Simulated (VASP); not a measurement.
## Co2Si: a series over U

Aim: follow the moments and the gap of Co2Si as U grows. The start is a cell from a database of measured crystal structures.

Calculated with VASP 6.6.1; r2SCAN, spin-polarised from a ferromagnetic start; plane waves and PAW (Co, Si), in the first sound run; inputs show where later runs differ.

## Step 1: The structure

Symmetry: Pnma, No. 62, orthorhombic system. Conventional cell: a = 4.918 Å, b = 3.738 Å, c = 7.109 Å, α = 90.00°, β = 90.00°, γ = 90.00°. Nearest to Co lie 5 Si at 2.32 to 2.62 Å and 5 Co at 2.54 to 2.65 Å. Nearest to Co lie 5 Si at 2.34 to 2.57 Å and 5 Co at 2.50 to 2.59 Å. Nearest to Si lie 10 Co at 2.32 to 2.62 Å. Farther neighbours are not listed.

Structure file:

```
Co Si
1.0
     4.91800    0.00000    0.00000
     0.00000    3.73800    0.00000
     0.00000    0.00000    7.10900
Co Si
8 4
Direct
  0.32600 0.75000 0.93800
  0.67400 0.25000 0.06200
  0.17400 0.25000 0.43800
  0.82600 0.75000 0.56200
  0.46200 0.75000 0.28200
  0.53800 0.25000 0.71800
  0.03800 0.25000 0.78200
  0.96200 0.75000 0.21800
  0.79800 0.75000 0.88900
  0.20200 0.25000 0.11100
  0.70200 0.25000 0.38900
  0.29800 0.75000 0.61100
```

## Step 2: Series over U, start order fm, U 0

U penalises partly filled orbitals; repeating the run over U shows how far moments and gap depend on it.

INCAR reads:

```
SYSTEM = Co2Si
PREC = Normal
ENCUT = 350
EDIFF = 1E-06
NELM = 150
ISMEAR = 1
SIGMA = 0.05
LREAL = .FALSE.
ALGO = Normal
METAGGA = R2SCAN
LASPH = .TRUE.
NBANDS = 70
ISPIN = 2
MAGMOM = 2 2 2 2 2 2 2 2 0 0 0 0
LMAXMIX = 4
LORBIT = 11
LWAVE = .FALSE.
LCHARG = .FALSE.
KPAR = 2
AMIX = 0.2
BMIX = 1E-04
AMIX_MAG = 0.8
BMIX_MAG = 1E-04
NEDOS = 1200
```

POSCAR reads:

```
Co2Si
1.0
    4.9180000000      0.0000000000      0.0000000000
    0.0000000000      3.7380000000      0.0000000000
    0.0000000000      0.0000000000      7.1090000000
Co Si
8 4
Direct
    0.3260000000      0.7500000000      0.9380000000
    0.6740000000      0.2500000000      0.0620000000
    0.1740000000      0.2500000000      0.4380000000
    0.8260000000      0.7500000000      0.5620000000
    0.4620000000      0.7500000000      0.2820000000
    0.5380000000      0.2500000000      0.7180000000
    0.0380000000      0.2500000000      0.7820000000
    0.9620000000      0.7500000000      0.2180000000
    0.7980000000      0.7500000000      0.8890000000
    0.2020000000      0.2500000000      0.1110000000
    0.7020000000      0.2500000000      0.3890000000
    0.2980000000      0.7500000000      0.6110000000
```

KPOINTS reads:

```
Automatic mesh
0
Gamma
4 5 3
0 0 0
```

Potentials, in the order of the species: Co and Si (PBE family, release 64).

Command:

```bash
mpirun -np 2 vasp_std
```

Then come: series over U, start order AFM, U 0; series over U, start order fm, U 1; series over U, start order AFM, U 1; series over U, start order fm, U 2; series over U, start order AFM, U 2; series over U, start order fm, U 5; series over U, start order AFM, U 5; series over U, start order fm, U 6; series over U, start order AFM, U 6; summary.

**Question.** What will these runs give for the U = 0 eV, J = 0 eV, fm start; and U = 2 eV, J = 0 eV, fm start?

For the ferromagnetic start without J, from U = 0 to 2 eV the mean moment goes from 0.88 to 1.17 μB, the cell stays metallic, and the pressure goes from -9.4 to -7.4 GPa. A jump between neighbouring rows can also mean that the runs ended in different spin or orbital states. U acts inside the PAW spheres, so the same number means something else in a code with other projectors.

| Quantity | Value |
| --- | --- |
| U = 0 eV, J = 0 eV, fm start | mean size of the moments 0.88 μB |
| U = 0 eV, J = 0 eV, afm start | mean size of the moments 0.68 μB |
| U = 1 eV, J = 0 eV, fm start | mean size of the moments 0.99 μB |
| U = 1 eV, J = 0 eV, afm start | mean size of the moments 1.09 μB |
| U = 2 eV, J = 0 eV, fm start | mean size of the moments 1.17 μB |
| U = 2 eV, J = 0 eV, afm start | mean size of the moments 1.36 μB |

Measured cost of this study's runs, whether or not they are used above (VASP, Co2Si, 12 atoms, k-mesh 4×5×3, cutoff 350 eV), all on 2 MPI ranks of Intel Xeon 6975P-C (Granite Rapids), shared host:

| run | level | runs | wall time |
| --- | --- | --- | --- |
| SCF | r2SCAN, spin-polarised | 1 | 1.8 min |
| SCF and DOS | r2SCAN, spin-polarised | 1 | 2.1 min |
| SCF | r2SCAN+U, spin-polarised | 4 | 2 to 5.2 min each |
| SCF (not converged) | r2SCAN+U, spin-polarised | 4 | 13 to 15 min each |

[Lines on the potential files, build, host, timing and source positions are cut from VASP's logs without a mark.]

[Logs are printed without paths, hosts, clocks, repeated set-up lines and the standing remarks that a program may print on its own settings, such as how far it seeks lower states.]

[Hosts, paths, dates, database ids (printed as entryN), source tags and the programs' standing remarks are cut or masked in the printed files.]

[Runs that stopped without an error message from VASP are left out.]

[In band tables of VASP the shares of atoms and orbitals are scaled to a sum of 1 inside the atoms' spheres.]
